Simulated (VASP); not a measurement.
# Al2Zn (P-3m1) in VASP: further runs

Runs on Al2Zn. Level: PBEsol. Tasks: single point.

All numbers are computed with VASP 6.6.1; they aren't measurements. Logs are shortened: lines on timing, memory, paths and dates and some standing lists are left out, and cuts for length are marked.

### 1 The cell of the first run

Symmetry: P-3m1, No. 164, trigonal system. The conventional cell has a = 2.860 Å, b = 2.860 Å, c = 5.899 Å, α = 90.00°, β = 90.00°, γ = 120.00°. Within 3.4 Å of Al (site symmetry 3m) lie 3 Zn at 2.55 Å and 9 Al at 2.61 to 2.86 Å. Zn (site symmetry -3m) has 6 Al at 2.55 Å and 6 Zn at 2.86 Å within 3.4 Å.

### 2 Single point, PBEsol (volume 13.928 Å^3 an atom, c/a of the conventional cell 2.0625)

INCAR

```
ALGO = Fast
EDIFF = 1E-7
ENCUT = 520
GGA = PS
ISIF = 2
ISMEAR = 0
LASPH = True
LCHARG = False
LREAL = False
LWAVE = False
NBANDS = 16
NELM = 80
PREC = Accurate
SIGMA = 0.15
```

KPOINTS

```
k-points
0
Gamma
  18 18 6
```

POSCAR

```
Al2Zn
1.0
    2.8599721758      0.0000000000      0.0000000000
   -1.4299860879      2.4768085583      0.0000000000
    0.0000000000      0.0000000000      5.8986926126
Al Zn
2 1
Direct
    0.3333333333      0.6666666667      0.3290843613
    0.6666666667      0.3333333333      0.6709156387
    0.0000000000      0.0000000000      0.0000000000
```

Potentials or basis: VASP PAW PBE potentials, release 64 (Al, Zn).

Command:

```sh
> cat potpaw_PBE.64/Al/POTCAR potpaw_PBE.64/Zn/POTCAR > POTCAR
> mpirun -np 1 vasp_std > vasp.out
```

OUTCAR:

```text
EDIFF = 1E-7
   ENCUT = 520
   GGA = PS
   ISIF = 2
   ISMEAR = 0
   LASPH = True
   LREAL = False
   NELM = 80
   PREC = Accurate

 ion  position               nearest neighbor table
   1  0.333  0.667  0.329-   3 2.55   3 2.55   3 2.55   2 2.61   2 2.61   2 2.61
   2  0.667  0.333  0.671-   3 2.55   3 2.55   3 2.55   1 2.61   1 2.61   1 2.61
   3  0.000  0.000  0.000-   1 2.55   2 2.55   1 2.55   2 2.55   2 2.55   1 2.55

  LATTYP: Found a hexagonal cell.
 ALAT       =     2.8599721758
 C/A-ratio  =     2.0625000000

  Lattice vectors:

 A1 = (   2.8599721758,   0.0000000000,   0.0000000000)
 A2 = (  -1.4299860879,   2.4768085583,   0.0000000000)
 A3 = (   0.0000000000,   0.0000000000,   5.8986926126)

Analysis of symmetry for initial positions (statically):
=====================================================================
 Subroutine PRICEL returns:
 Original cell was already a primitive cell.

 Routine SETGRP: Setting up the symmetry group for a
 hexagonal supercell.

 Subroutine GETGRP returns: Found 12 space group operations
 (whereof 12 operations were pure point group operations)
 out of a pool of 24 trial point group operations.

The static configuration has the point symmetry D_3d.

Analysis of symmetry for dynamics (positions and initial velocities):
=====================================================================
 Subroutine PRICEL returns:
 Original cell was already a primitive cell.

 Routine SETGRP: Setting up the symmetry group for a
 hexagonal supercell.

 Subroutine GETGRP returns: Found 12 space group operations
 (whereof 12 operations were pure point group operations)
 out of a pool of 24 trial point group operations.

The dynamic configuration has the point symmetry D_3d.

 Subroutine INISYM returns: Found 12 space group operations
 (whereof 12 operations are pure point group operations),
 and found     1 'primitive' translations

----------------------------------------------------------------------------------------

                                     Primitive cell

  volume of cell :      41.7840

  direct lattice vectors                    reciprocal lattice vectors
     2.859972176  0.000000000  0.000000000     0.349653751  0.201872687  0.000000000
    -1.429986088  2.476808558  0.000000000     0.000000000  0.403745375  0.000000000
     0.000000000  0.000000000  5.898692613     0.000000000  0.000000000  0.169529092

  length of vectors
     2.859972176  2.859972176  5.898692613     0.403745375  0.403745375  0.169529092

  position of ions in fractional coordinates (direct lattice)
     0.333333333  0.666666667  0.329084361
     0.666666667  0.333333333  0.670915639
     0.000000000  0.000000000  0.000000000

  ion indices of the primitive-cell ions
   primitive index   ion index
                 1           1
                 2           2
                 3           3

----------------------------------------------------------------------------------------

 KPOINTS: k-points

Automatic generation of k-mesh.
 Grid dimensions read from file:
 generate k-points for:   18   18    6

 Generating k-lattice:

  Cartesian coordinates                     Fractional coordinates (reciprocal lattice)
     0.019425208  0.011215149  0.000000000     0.055555556  0.000000000  0.000000000
     0.000000000  0.022430299  0.000000000     0.000000000  0.055555556  0.000000000
     0.000000000  0.000000000  0.028254849     0.000000000  0.000000000  0.166666667

  Length of vectors
     0.022430299  0.022430299  0.028254849

  Shift w.r.t. Gamma in fractional coordinates (k-lattice)
     0.000000000  0.000000000  0.000000000

 Subroutine IBZKPT returns following result:
 ===========================================

 Found    202 irreducible k-points:

 Following reciprocal coordinates:
            Coordinates               Weight
  0.000000  0.000000  0.000000      1.000000
  0.055556  0.000000  0.000000      6.000000
  0.111111  0.000000  0.000000      6.000000
  0.166667 -0.000000  0.000000      6.000000
  0.222222  0.000000  0.000000      6.000000
  0.277778 -0.000000  0.000000      6.000000
[... 16 lines left out ...]
  0.333333  0.111111  0.000000     12.000000
  0.388889  0.111111  0.000000     12.000000
 [... further k-points ...]
   k-points           NKPTS =    202   k-points in BZ     NKDIM =    202   number of bands    NBANDS=     16
   number of dos      NEDOS =    301   number of ions     NIONS =      3
   total plane-waves  NPLWV =  27648
   dimension x,y,z NGX =    24 NGY =   24 NGZ =   48
   dimension x,y,z NGXF=    48 NGYF=   48 NGZF=   96
   ions per type =               2   1
   NGX,Y,Z   is equivalent  to a cutoff of  13.95, 13.95, 13.53 a.u.
   NGXF,Y,Z  is equivalent  to a cutoff of  27.90, 27.90, 27.06 a.u.
 SYSTEM =  unknown system
   PREC   = accura    normal or accurate (medium, high low for compatibility)
   ISTART =      0    job   : 0-new  1-cont  2-samecut
   ICHARG =      2    charge: 1-file 2-atom 10-const
   ISPIN  =      1    spin polarized calculation?
   LNONCOLLINEAR =      F non collinear calculations
   LSORBIT =      F    spin-orbit coupling
   LASPH  =      T    aspherical Exc in radial PAW
   ENCUT  =  520.0 eV  38.22 Ry    6.18 a.u.   5.32  5.32 10.97*2*pi/ulx,y,z
   NELM   =     80;   NELMIN=  2; NELMDL= -5     # of ELM steps
   EDIFF  = 0.1E-06   stopping-criterion for ELM
   LREAL  =      F    real-space projection
   EDIFFG = 0.1E-05   stopping-criterion for IOM
   NSW    =      0    number of steps for IOM
   IBRION =     -1    ionic relax: 0-MD 1-quasi-New 2-CG
   NFREE  =      0    steps in history (QN), initial steepest desc. (CG)
   ISIF   =      2    stress and relaxation
   ISYM   =      2    0-nonsym 1-usesym 2-fastsym
   POTIM  = 0.5000    time-step for ionic-motion
   TEBEG  =    0.0;   TEEND  =   0.0 temperature during run
   PSTRESS=    0.0 pullay stress
   NELECT =      18.0000    total number of electrons
   NUPDOWN=      -1.0000    fix difference up-down
   EMIN   =  10.00;   EMAX   =-10.00  energy-range for DOS
   EFERMI =   0.00;   METHOD = LEGACY
   ISMEAR =     0;   SIGMA  =   0.15  broadening in eV -4-tet -1-fermi 0-gaus
   EFERMI_NEDOS =   21; number of points for ismear=-14 and -15
   IALGO  =     68    algorithm
   IMIX   =      4    mixing-type and parameters
     AMIX     =   0.40;   BMIX     =  1.00
     AMIX_MAG =   1.60;   BMIX_MAG =  1.00
  volume/ion in A,a.u.               =      13.93        93.99
  Fermi-wavevector in a.u.,A,eV,Ry     =   1.236409  2.336475 20.799341  1.528708
  Thomas-Fermi vector in A             =   2.371019
   LORBIT       =      0    0 simple, 1 ext, 2 COOP (PROOUT), +10 PAW based schemes
   GGA     = PS    functional components
   LHFCALC =     F    Hartree Fock is set to
   AEXX    =    0.0000 exact exchange contribution
   IVDW    =     0    specifies the selected vdW correction
   LEPSILON=     F    determine dielectric tensor
   LRPA    =     F    only Hartree local field effects (RPA)
 non-spin polarized calculation
 RMM-DIIS sequential band-by-band and
 Gauss-broadening in eV      SIGMA  =   0.15
  energy-cutoff  :      520.00
  volume of cell :       41.78
 maximum number of plane-waves:      1140
 NGX is ok and might be reduce to    24
   NGX = 11   NGY = 11   NGZ = 21

 number of electron      18.0000006 magnetization

 Free energy of the ion-electron system (eV)
  ---------------------------------------------------
  ext. energy  EPLUGINS =         0.00000000
  ---------------------------------------------------
  free energy    TOTEN  =        -9.38132880 eV

  energy without entropy =       -9.37127063  energy(sigma->0) =       -9.37629972

 E-fermi :   7.8854     XC(G=0): -11.3121

 val. band max:        7.8738578805   @ k =   0.2778   0.1111   0.5000
 cond. band min:       7.8863974963   @ k =  -0.0556   0.3889   0.3333
 fundamental gap:      0.0125396158
 Fermi energy:         7.8854490699

 k-point     1 :       0.0000    0.0000    0.0000
  band No.  band energies     occupation
      1      -4.2164      2.00000
      2      -0.9533      2.00000
      3      -0.2545      2.00000
      4      -0.2545      2.00000
      5      -0.0236      2.00000
      6      -0.0236      2.00000
[... 8 lines left out ...]
     15      21.3281      0.00000
     16      21.3317      0.00000

 k-point     2 :       0.0556    0.0000    0.0000
  band No.  band energies     occupation
      1      -4.1415      2.00000
      2      -0.9139      2.00000
      3      -0.2771      2.00000
      4      -0.2397      2.00000
      5      -0.1874      2.00000
      6      -0.0266      2.00000
[... 8 lines left out ...]
     15      20.0831      0.00000
     16      20.6113      0.00000

 k-point     3 :       0.1111    0.0000    0.0000
  band No.  band energies     occupation
      1      -3.9177      2.00000
      2      -0.8082      2.00000
      3      -0.3791      2.00000
      4      -0.2594      2.00000
      5      -0.1971      2.00000
      6      -0.0347      2.00000
[... 8 lines left out ...]
     15      19.0080      0.00000
     16      19.7516      0.00000

 k-point     4 :       0.1667   -0.0000    0.0000
  band No.  band energies     occupation
      1      -3.5479      2.00000
      2      -0.6783      2.00000
      3      -0.4876      2.00000
      4      -0.2865      2.00000
      5      -0.1351      2.00000
      6      -0.0427      2.00000
[... 8 lines left out ...]
     15      17.8123      0.00000
     16      19.0314      0.00000
[... 324 lines left out ...]
 k-point    22 :       0.2778    0.1111    0.0000
  band No.  band energies     occupation
      1      -1.5004      2.00000
      2      -0.7099      2.00000
      3      -0.5189      2.00000
      4      -0.1804      2.00000
      5      -0.1273      2.00000
      6       0.2781      2.00000
[... 8 lines left out ...]
     15      15.3235      0.00000
     16      16.0137      0.00000

 k-point    23 :       0.3333    0.1111    0.0000
  band No.  band energies     occupation
      1      -0.9345      2.00000
      2      -0.7115      2.00000
      3      -0.5159      2.00000
      4      -0.1857      2.00000
      5       0.0118      2.00000
      6       0.5558      2.00000
[... 8 lines left out ...]
     15      16.0546      0.00000
     16      16.7416      0.00000

 k-point    24 :       0.3889    0.1111    0.0000
  band No.  band energies     occupation
      1      -0.8232      2.00000
      2      -0.6528      2.00000
      3      -0.4080      2.00000
      4      -0.1994      2.00000
      5       0.1316      2.00000
      6       1.2570      2.00000
[... 8 lines left out ...]
     15      16.6825      0.00000
     16      17.6267      0.00000

 [... further k-points ...]
[... 5 lines left out ...]
  --------------------------------------------------------------------------------------
  -------------------------------------------------------------------------------------
  Total        3.0334436      3.0334436      5.6886716     -0.0000000      0.0000000      0.0000000
  in kB      116.3152052    116.3152052    218.1280070     -0.0000000      0.0000000      0.0000000
  external PRESSURE =     150.2528058 kB  Pullay stress =       0.0000000 kB

 VOLUME and BASIS-vectors are now :
 -----------------------------------------------------------------------------
  energy-cutoff  :      520.00
  volume of cell :       41.78
      direct lattice vectors                 reciprocal lattice vectors
     2.859972176  0.000000000  0.000000000     0.349653751  0.201872687  0.000000000
    -1.429986088  2.476808558  0.000000000     0.000000000  0.403745375  0.000000000
     0.000000000  0.000000000  5.898692613     0.000000000  0.000000000  0.169529092

 POSITION                                       TOTAL-FORCE (eV/Angst)
 -----------------------------------------------------------------------------------
     -0.00000      1.65121      1.94117         0.000000     -0.000000     -0.201449
      1.42999      0.82560      3.95753         0.000000      0.000000      0.201449
      0.00000      0.00000      0.00000         0.000000      0.000000      0.000000
 -----------------------------------------------------------------------------------
    total drift:                                0.000000      0.000000      0.000000

  FREE ENERGIE OF THE ION-ELECTRON SYSTEM (eV)
  ---------------------------------------------------
  free  energy   TOTEN  =        -9.3813287986 eV

  energy  without entropy=       -9.3712706326  energy(sigma->0) =       -9.37629972
```

Wall time 1.8 min (1 thread of Intel Xeon 6975P-C, shared host); peak memory 0.26 GiB.

Results:

```yaml
Free_energy: -9.3813 eV
Pressure: 15.0 GPa
Largest_force: 0.201 eV/Å
Band_gap_on_the_k_mesh: zero (band 9 reaches 12.19 eV, above the bottom of band 10 at 5.81 eV)
```

Forces on the atoms (eV/Å):
```
Al   0.000  0.000 -0.201
Al   0.000  0.000  0.201
Zn   0.000  0.000  0.000
```

Caveat: the PAW data sets were made with another functional, which shifts forces and pressure a little.

### 3 Single point, PBEsol (volume 13.928 Å^3 an atom, c/a of the conventional cell 2.3286)

INCAR

```
PREC     = Accurate       # precision mode
ENCUT    = 520            # plane-wave cutoff, eV
EDIFF    = 1E-6           # SCF threshold, eV
ISMEAR   = 0              # smearing method
SIGMA    = 0.15           # smearing width, eV
LREAL    = False          # projectors in reciprocal space
LASPH    = True           # aspherical terms in the spheres
NELM     = 80             # most SCF steps
ALGO     = Fast           # electronic algorithm
ISIF     = 2              # what is computed and relaxed
LWAVE    = False          # write WAVECAR
LCHARG   = False          # write CHGCAR
GGA      = PS             # functional
NBANDS   = 16             # bands
```

KPOINTS

```
regular mesh
0
Gamma
  18 18 6
```

POSCAR

```
Al2Zn
1.0
    2.7465962915      0.0000000000      0.0000000000
   -1.3732981458      2.3786221624      0.0000000000
    0.0000000000      0.0000000000      6.3957241245
Al Zn
2 1
Direct
    0.3333333333      0.6666666667      0.3290843613
    0.6666666667      0.3333333333      0.6709156387
    0.0000000000      0.0000000000      0.0000000000
```

Potentials or basis: VASP PAW PBE potentials, release 64 (Al, Zn).

Command:

```sh
> cat potpaw_PBE.64/Al/POTCAR potpaw_PBE.64/Zn/POTCAR > POTCAR
> mpirun -np 1 vasp_std > vasp.out
```

OUTCAR:

```text
PREC = Accurate
   ENCUT = 520
   EDIFF = 1E-6
   ISMEAR = 0
   LREAL = False
   LASPH = True
   NELM = 80
   ISIF = 2
   GGA = PS

 ion  position               nearest neighbor table
   1  0.333  0.667  0.329-   3 2.64   3 2.64   3 2.64   2 2.70   2 2.70   2 2.70
   2  0.667  0.333  0.671-   3 2.64   3 2.64   3 2.64   1 2.70   1 2.70   1 2.70
   3  0.000  0.000  0.000-   1 2.64   2 2.64   2 2.64   1 2.64   2 2.64   1 2.64

  LATTYP: Found a hexagonal cell.
 ALAT       =     2.7465962915
 C/A-ratio  =     2.3286000000

  Lattice vectors:

 A1 = (   2.7465962915,   0.0000000000,   0.0000000000)
 A2 = (  -1.3732981458,   2.3786221624,   0.0000000000)
 A3 = (   0.0000000000,   0.0000000000,   6.3957241245)

Analysis of symmetry for initial positions (statically):
=====================================================================
 Subroutine PRICEL returns:
 Original cell was already a primitive cell.

 Routine SETGRP: Setting up the symmetry group for a
 hexagonal supercell.

 Subroutine GETGRP returns: Found 12 space group operations
 (whereof 12 operations were pure point group operations)
 out of a pool of 24 trial point group operations.

[... 160 lines left out ...]
  ---------------------------------------------------
  free energy    TOTEN  =        -9.53201320 eV

  energy without entropy =       -9.51913571  energy(sigma->0) =       -9.52557445

 E-fermi :   7.8585     XC(G=0): -11.3217

 val. band max:        7.8558681405   @ k =   0.2778   0.2222   0.0000
 cond. band min:       7.8609847871   @ k =   0.2778   0.2222   0.1667
 fundamental gap:      0.0051166465
 Fermi energy:         7.8584597914

 k-point     1 :       0.0000    0.0000    0.0000
  band No.  band energies     occupation
      1      -4.2105      2.00000
      2      -1.1282      2.00000
      3      -0.6489      2.00000
      4      -0.1563      2.00000
      5      -0.1563      2.00000
      6       0.1788      2.00000
[... 433 lines left out ...]
      3      -0.2300      2.00000
      4      -0.0132      2.00000
      5       0.3142      2.00000
      6       1.6132      2.00000
[... 8 lines left out ...]
     15      15.3602      0.00000
     16      15.8536      0.00000

 [... further k-points ...]
[... 5 lines left out ...]
  --------------------------------------------------------------------------------------
  -------------------------------------------------------------------------------------
  Total        3.0069377      3.0069377      3.7317589     -0.0000000     -0.0000000      0.0000000
  in kB      115.2988551    115.2988551    143.0916013     -0.0000000     -0.0000000      0.0000000
  external PRESSURE =     124.5631038 kB  Pullay stress =       0.0000000 kB

 VOLUME and BASIS-vectors are now :
 -----------------------------------------------------------------------------
  energy-cutoff  :      520.00
  volume of cell :       41.78
      direct lattice vectors                 reciprocal lattice vectors
     2.746596291  0.000000000  0.000000000     0.364086999  0.210205727  0.000000000
    -1.373298146  2.378622162  0.000000000     0.000000000  0.420411453  0.000000000
     0.000000000  0.000000000  6.395724125     0.000000000  0.000000000  0.156354461

 POSITION                                       TOTAL-FORCE (eV/Angst)
 -----------------------------------------------------------------------------------
     -0.00000      1.58575      2.10473        -0.000000      0.000000      0.015173
      1.37330      0.79287      4.29099         0.000000     -0.000000     -0.015173
      0.00000      0.00000      0.00000         0.000000      0.000000      0.000000
 -----------------------------------------------------------------------------------
    total drift:                                0.000000      0.000000     -0.000000

  FREE ENERGIE OF THE ION-ELECTRON SYSTEM (eV)
  ---------------------------------------------------
  free  energy   TOTEN  =        -9.5320131971 eV

  energy  without entropy=       -9.5191357084  energy(sigma->0) =       -9.52557445
```

OSZICAR:

```text
N       E                     dE             d eps       ncg     rms          rms(c)
DAV:   1     0.573316071321E+02    0.57332E+02   -0.83550E+03  6488   0.127E+03
DAV:   2    -0.804663491642E+01   -0.65378E+02   -0.61687E+02  7064   0.225E+02
DAV:   3    -0.103873810305E+02   -0.23407E+01   -0.23241E+01  8288   0.415E+01
DAV:   4    -0.104124935823E+02   -0.25113E-01   -0.25110E-01  7664   0.403E+00
DAV:   5    -0.104130458937E+02   -0.55231E-03   -0.55231E-03  8440   0.632E-01    0.524E+00
RMM:   6    -0.968592828970E+01    0.72712E+00   -0.30775E+00  7868   0.183E+01    0.514E+00
RMM:   7    -0.955459510779E+01    0.13133E+00   -0.35405E-01  7868   0.763E+00    0.204E+00
RMM:   8    -0.953391509215E+01    0.20680E-01   -0.13499E-02  8268   0.127E+00    0.510E-01
RMM:   9    -0.953199730457E+01    0.19178E-02   -0.19093E-03  8471   0.309E-01    0.133E-01
RMM:  10    -0.953203928700E+01   -0.41982E-04   -0.33452E-04  8647   0.180E-01    0.929E-02
RMM:  11    -0.953201489590E+01    0.24391E-04   -0.11682E-04  8109   0.909E-02    0.604E-02
RMM:  12    -0.953201219110E+01    0.27048E-05   -0.41571E-05  7933   0.621E-02    0.352E-02
RMM:  13    -0.953201304120E+01   -0.85010E-06   -0.15576E-05  9083   0.304E-02    0.287E-02
RMM:  14    -0.953201319707E+01   -0.15586E-06   -0.19053E-06  4997   0.135E-02
   1 F= -.95320132E+01 E0= -.95255745E+01  d E =-.128775E-01
```

It took 77 s on 1 thread of Intel Xeon 6975P-C, shared host; peak memory 0.25 GiB.

What came out:

- Free energy: -9.5320 eV
- Pressure: 12.5 GPa
- Largest force: 0.015 eV/Å
- Band gap on the k mesh: zero (band 9 reaches 10.76 eV, above the bottom of band 10 at 6.44 eV)

Forces on the atoms (eV/Å):
```
Al   0.000  0.000  0.015
Al   0.000  0.000 -0.015
Zn   0.000  0.000  0.000
```

Caveat: the PAW data sets were made with another functional, which shifts forces and pressure a little.

[end of part 1 of 2]
